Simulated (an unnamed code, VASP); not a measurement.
# BAs: VASP beside the unnamed code, part 2 of 2

Wanted: the spread between two codes on one cell, functional and k mesh. The cell is taken from a series of runs on this material, whose earlier steps may have relaxed, scaled, displaced or heated it; both programs get it as it stands.

VASP 6.6.1 and the unnamed code.

So far: The starting structure; VASP: zone-centre phonons, PBE.

## (3) the unnamed code: zone-centre phonons, PBE

Level of this step: the unnamed code beside VASP: Kohn-Sham DFT, plane waves, PBE (unnamed code).

The unnamed code runs on its PAW soft_1 files.

The same cell, functional and mesh now go to the unnamed code, which takes its cutoff from its data sets.

Input file input.yaml:

```yaml
crystal:
  lattice:
    - [0.0, 2.4768039317, 2.3702648018]
    - [2.4768039317, 0.0, 2.3702648018]
    - [2.4768039317, 2.4768039317, 0.0]
  atoms:
    - { symbol: B, position: [0.0, 0.0, 0.0] }
    - { symbol: As, position: [0.75, 0.75, 0.75] }
kpoints:
  mp_grid: { grid: [12, 12, 12] }
hamiltonian:
  xc: pbe
  pseudopotentials: { kind: paw, paw: { folder: soft_1 } }
scf:
  occupations: { method: fixed }
output:
  eigenvalues: true
phonons:
  method: dfpt
  dielectric: true
  rigid_motions: translations
```

Run with:

```console
> dft run input.yaml --threads 4 --pin off --max-ram 10240MiB --backend cpu --events-out ev --progress --plain --runs-dir out
```

Numbers of over 12 decimals in the logs are rounded to 6 here.

Output:

```text
Engine: dft, aarch64-unknown-linux-gnu
Pseudopotentials: kind: paw
Pseudopotential: B, paw, valence charge 3, recommended cutoff 420 eV (normal), soft_1/B.paw
Pseudopotential: As, paw, valence charge 15, recommended cutoff 420 eV (normal), soft_1/As.paw
Functional definition: PBE
  parameter kappa = 0.804
  parameter beta = 0.066725
  exchange = pbe_x(kappa = kappa, mu = beta*pi^2/3)
  correlation = pbe_c(beta = beta)
Crystal: 2 atoms, lattice volume = 29.081 Å³
Basis set: ecut = 420 eV, 567 PW (Γ), exchange–correlation on 48×48×48 points (8 copies of the dense FFT grid, shifted against one another)
Bands: 13, of which v1, the nominal top of the filled ones, is band 9 counted from 1 (8 counted from 0)
Symmetry: 8 space group operations
k-points: 868 of 1728 (irreducible under 1 space group operation, time reversal used)
Non-local potential: B, projectors of the file, l = 0: 2, l = 1: 2, l = 2: 1
Non-local potential: As, projectors of the file, l = 0: 2, l = 1: 2, l = 2: 3, l = 3: 1
PAW form: soft (Blöchl's): semilocal exchange-correlation on the pseudo side does not see the compensation charge
PAW one-centre angular grid: B, 110 points (default); XC on 64 Gauss nodes
PAW one-centre angular grid: As, 590 points (default); XC on 64 Gauss nodes
Initial density: superposition of atomic densities (chi_scale 0.1, normalization cell, long waves kept (reshape's long-wave potential 0.00 eV rms))
Initial wavefunctions: pseudopotential atomic-orbital guess
Functional: x = pbe(κ = 0.804, μ = 0.219515), c = pbe(β = 0.066725)
SCF iter   1: F=—  HF=-5012.593123 eV  |F-HF|=—  |Δ(HF+E_count)|=         —  Δρ=6.97e-2  dr2=1.86e0  ethr=3.10e-3  ⟨swp⟩=4.5  Hψ=57595  notcnv=0  defer=1040
preconditioner: auto → none  [insulator: Δε(μ)=1.088 eV  Ē_g=11.898 eV  n_scr=8 (ndim 8)  ℏωp=19.5 eV  f_vac=0.000  ε∞_Penn≈3.7]
SCF iter   2: F=—  HF=-5012.101401 eV  |F-HF|=—  |Δ(HF+E_count)|=   4.92e-1  Δρ=2.48e-2  dr2=1.64e-1  ethr=3.10e-3  ⟨swp⟩=2.4  Hψ=24417  notcnv=0  defer=1257
SCF iter   3: F=—  HF=-5012.068971 eV  |F-HF|=—  |Δ(HF+E_count)|=   3.24e-2  Δρ=1.09e-2  dr2=2.39e-2  ethr=9.11e-4  ⟨swp⟩=2.3  Hψ=16979  notcnv=0  defer=1674
SCF iter   4: F=—  HF=-5012.068422 eV  |F-HF|=—  |Δ(HF+E_count)|=   5.50e-4  Δρ=3.85e-3  dr2=3.29e-3  ethr=1.33e-4  ⟨swp⟩=2.9  Hψ=18555  notcnv=0  defer=1730
SCF iter   5: F=—  HF=-5012.067899 eV  |F-HF|=—  |Δ(HF+E_count)|=   5.23e-4  Δρ=7.55e-4  dr2=1.06e-4  ethr=1.83e-5  ⟨swp⟩=3.0  Hψ=20831  notcnv=0  defer=1734
SCF iter   6: F=—  HF=-5012.067925 eV  |F-HF|=—  |Δ(HF+E_count)|=   2.62e-5  Δρ=9.15e-5  dr2=1.42e-6  ethr=5.90e-7  ⟨swp⟩=2.9  Hψ=19735  notcnv=0  defer=1192
SCF iter   7: F=—  HF=-5012.067927 eV  |F-HF|=—  |Δ(HF+E_count)|=   1.80e-6  Δρ=7.85e-6  dr2=1.08e-8  ethr=7.87e-9  ⟨swp⟩=2.0  Hψ=14786  notcnv=0
SCF iter   8: F=—  HF=-5012.067927 eV  |F-HF|=—  |Δ(HF+E_count)|=   2.06e-8  Δρ=5.52e-7  dr2=7.48e-11  ethr=1.00e-12  ⟨swp⟩=6.9  Hψ=75223  notcnv=0
SCF iter   9: F=-5012.067927 eV  HF=-5012.067927 eV  |F-HF|=0.00e0  |Δ(HF+E_count)|=  5.91e-11  Δρ=3.73e-8  dr2=3.70e-13  ethr=1.00e-12  ⟨swp⟩=6.0  Hψ=47469  notcnv=0
SCF 1 converged in 9 iterations: F = -5012.067927 eV  dr2 = 3.70e-13
  greatest PAW one-centre occupation: 0.999 electrons in one spin orbital (limit 2), on the As atom at site 1 (counted from 0), in its partial waves of l = 2
NSCF: frozen V_eff on 13 k-points
DFPT response loops at Γ: preconditioner auto → none (the input reference at scf.mixing.eps_inf says where Resta's filter doesn't serve); β = 0.50; Broyden in place of MSR1
── the response to a field inside a basis, on 12×12×12 k-points: an SCF that follows is theirs, and a resumed run solves both again ──
Bands: 10, of which v1, the nominal top of the filled ones, is band 9 counted from 1 (8 counted from 0)
k-points: 468 of 1728 (irreducible under 2 space group operations, time reversal used)
Initial density: handed on by an earlier stage of this run
Initial wavefunctions: pseudopotential atomic-orbital guess (no wavefunctions were taken with the density)
Eigensolver: Dense (468 Hₖ)
SCF iter   1: F=—  HF=-5012.067484 eV  |F-HF|=—  |Δ(HF+E_count)|=         —  Δρ=1.08e-4  dr2=8.68e-7  ethr=1.00e-1
preconditioner: auto → none  [insulator: Δε(μ)=0.834 eV  Ē_g=9.297 eV  n_scr=8 (ndim 8)  ℏωp=19.5 eV  f_vac=0.003  ε∞_Penn≈5.4]
SCF iter   2: F=—  HF=-5012.067485 eV  |F-HF|=—  |Δ(HF+E_count)|=   1.12e-6  Δρ=5.87e-5  dr2=2.91e-7  ethr=4.82e-9
SCF iter   3: F=-5012.067485 eV  HF=-5012.067485 eV  |F-HF|=1.86e-8  |Δ(HF+E_count)|=   4.79e-7  Δρ=1.19e-5  dr2=2.61e-8  ethr=1.62e-9
SCF 1 converged in 3 iterations: F = -5012.067485 eV  dr2 = 2.61e-8
DFPT response loops at Γ: mixed as the last ones told, above
SCF converged after 9 iterations
Free energy (F): -5012.067927 eV
Harris-Foulkes:  -5012.067927 eV  (|F-HF|=0.00e0)
Internal energy: -5012.067927 eV  (E = F + TS)
E sigma→0 (E₀):  -5012.067927 eV
Fermi energy:    9.980733 eV
--- Per-component energies (eV) ---
  E_band       = -232.759419
  E_kinetic    = 144.099443
  E_local      = -2011.354265  (includes V_loc(G=0)·N_el)
  E_nonlocal   = -384.210767
  E_hartree    = 1123.125838
  E_xc         = -102.319256
  E_vxc        = -111.279414  (∫ρ·V_xc dr)
  E_paw        = -2092.402059  (= ΣΔE_a)
  E_vpaw       = -116.266073  (= ΣTr[D̂ρ^β])
  E_aug_tail   = -0.000002  (compensation charges beyond the density's cutoff)
  E_ewald      = -1689.006858
  E_smearing   = -0.000000  (= −TS)
  E_closure    = -0.000000  (closes the sum)
  Σ components = -5012.067927   (vs F -5012.067927, Δ=0.00e0)
--- Band table (eV; the first three rows and the last of 868) ---
  k-point 0: bands = [... 5 lower, -5.1041, 9.5909, 9.5909, 9.9807, 12.7443, 13.0277, 13.0277, 13.5621]
  k-point 1: bands = [... 5 lower, -4.9966, 8.6814, 9.3823, 9.6790, 12.8484, 13.1948, 13.2852, 14.3462]
  k-point 2: bands = [... 5 lower, -4.6784, 6.8609, 8.9301, 9.2506, 12.6650, 13.7351, 13.8129, 15.8095]
  k-point 867: bands = [... 5 lower, -2.4634, 1.4045, 7.7763, 8.2469, 11.9605, 14.2755, 14.6771, 18.4799]
--- Phonons (Γ-DFPT): 4 representative perturbations + reference, on 868 of 1728 k-points (Σ response iterations 13) ---
  k mesh reduced under 1 symmetry operation, with k and −k counted as one. Each operation leaves every solved perturbation unchanged. A smaller set is not considered because the run solves the response to a homogeneous field
  ASR residual: 2.599e-5 → 0.000e0 eV/Å²; symmetrization residual: 3.615e-6 eV/Å²
  ASR residual per site (eV/Å²): 2.60e-5 2.06e-5
  Γ frequencies (cm⁻¹): 0.00 0.00 0.00 643.50 643.50 650.07
  ε∞ (high-frequency dielectric tensor):
       10.391589    -0.000000    -0.000000
       -0.000000    10.391589    -0.000000
       -0.000000    -0.000000     9.644798
  ε⁰ (static dielectric tensor: ions relaxed, cell fixed):
       10.424851    -0.000000    -0.000000
       -0.000000    10.424851    -0.000000
       -0.000000    -0.000000     9.698356
  ε⁰ − ε∞ (ionic part):
        0.033262    -0.000000     0.000000
       -0.000000     0.033262     0.000000
        0.000000     0.000000     0.053558
  softest optical mode at Γ: 643.50 cm⁻¹; the repairs (sum rule, projections) moved no ω² at Γ by more than (1.10 cm⁻¹)²
  Born effective charges Z* (e; rows j = field, columns β = displacement):
    site 0:
        -0.27731    0.00000   -0.00000
         0.00000   -0.27731    0.00000
        -0.00000    0.00000   -0.35548
    site 1:
         0.27731   -0.00000    0.00000
        -0.00000    0.27731   -0.00000
         0.00000   -0.00000    0.35548
  Z* charge neutrality: 2.387e-4 e pre-enforcement
  solved inside a basis spanned on kpoints, on 12×12×12 k-points, its susceptibility summed on 16×16×16: ε∞ is read to err by 2.9e-2, Z* by 1.6e-2 e (field_mesh: kpoints solves on kpoints); Z* is corrected for what the basis lacks
  optical modes at Γ without the LO–TO term, one row a degenerate level:
      ω (cm⁻¹)  modes    IR ((D/Å)²/amu)
        643.50      2             0.3756
        650.07      1             0.3086
  optical modes at Γ + LO–TO along q̂ = [1.0000, 0.0000, 0.0000]:
      ω (cm⁻¹)  modes    IR ((D/Å)²/amu)
        643.50      1             0.1878
        644.53      1             0.1878
        650.07      1             0.3086
  optical modes at Γ + LO–TO along q̂ = [0.0000, 1.0000, 0.0000]:
      ω (cm⁻¹)  modes    IR ((D/Å)²/amu)
        643.50      1             0.1878
        644.53      1             0.1878
        650.07      1             0.3086
  optical modes at Γ + LO–TO along q̂ = [0.0000, 0.0000, 1.0000]:
      ω (cm⁻¹)  modes    IR ((D/Å)²/amu)
        643.50      2             0.3756
        651.88      1             0.3086
```

It took 68 s on 4 threads of Arm Neoverse V2, shared host; peak memory 1.5 GiB.

The column dr2 measures how far the density is from self-consistency, as an energy; F and HF (Harris–Foulkes) agree once it is small.

## (4) Comparison

Known differences besides the potentials themselves: fixed occupations in the unnamed code, narrow Gaussian smearing in VASP; VASP's response is taken on the typed mesh, the unnamed code refines its own for the field response alone; the data sets hold 18 valence electrons in the unnamed code (on its PAW soft_1 files) and 8 in VASP; the cutoff is 420 eV in the unnamed code and 500 eV in VASP. Total energies have different zeros and are not compared.

Both answers:

| quantity | unnamed code | VASP | difference |
| --- | --- | --- | --- |
| ε∞ xx | 10.39 | 10.42 | -0.25 % |
| ε∞ yy | 10.39 | 10.42 | -0.25 % |
| ε∞ zz | 9.64 | 9.68 | -0.32 % |
| Born charge of B1 (mean of the diagonal) (e) | -0.30 | -0.33 | +0.03 |
| Born charge of As2 (mean of the diagonal) (e) | 0.30 | 0.33 | -0.03 |
| optical mode 1 to 2 (cm⁻¹) | 643.5 | 648.1 | -0.70 % |
| optical mode 3 (cm⁻¹) | 650.1 | 654.2 | -0.63 % |

Modes are paired by rising frequency, not by their patterns, so a pair may set unlike modes beside each other; they are those without the splitting of longitudinal modes.

## (5) Outcome

```
r.m.s. difference of the optical zone-centre modes, each program's sorted by frequency (zone-centre phonons, PBE) : 4.4 cm⁻¹
difference in optical mode 1 to 2 (zone-centre phonons, PBE)                                                      : -0.7 %
```

In words: The r.m.s. difference of the optical zone-centre modes, each program's sorted by frequency is 4.4 cm⁻¹ (zone-centre phonons, PBE). The data sets hold unlike numbers of valence electrons (18 in the unnamed code and 8 in VASP), so part of the differences may come from the potentials. Among the rows given in per cent, the largest difference of the zone-centre phonons, PBE pair is in optical mode 1 to 2, -0.7 %. How closely two codes agree says nothing of how well the functional describes the real material.

[Lines on the potential files, build, host, timing and source positions are cut from VASP's logs without a mark.]

[Logs are printed without paths, hosts, clocks, repeated set-up lines and the standing remarks that a program may print on its own settings, such as how far it seeks lower states.]

[Hosts, paths, dates, database ids (printed as entryN), source tags and the programs' standing remarks are cut or masked in the printed files.]

[VASP runs that did not converge can be left out without a line of their own.]
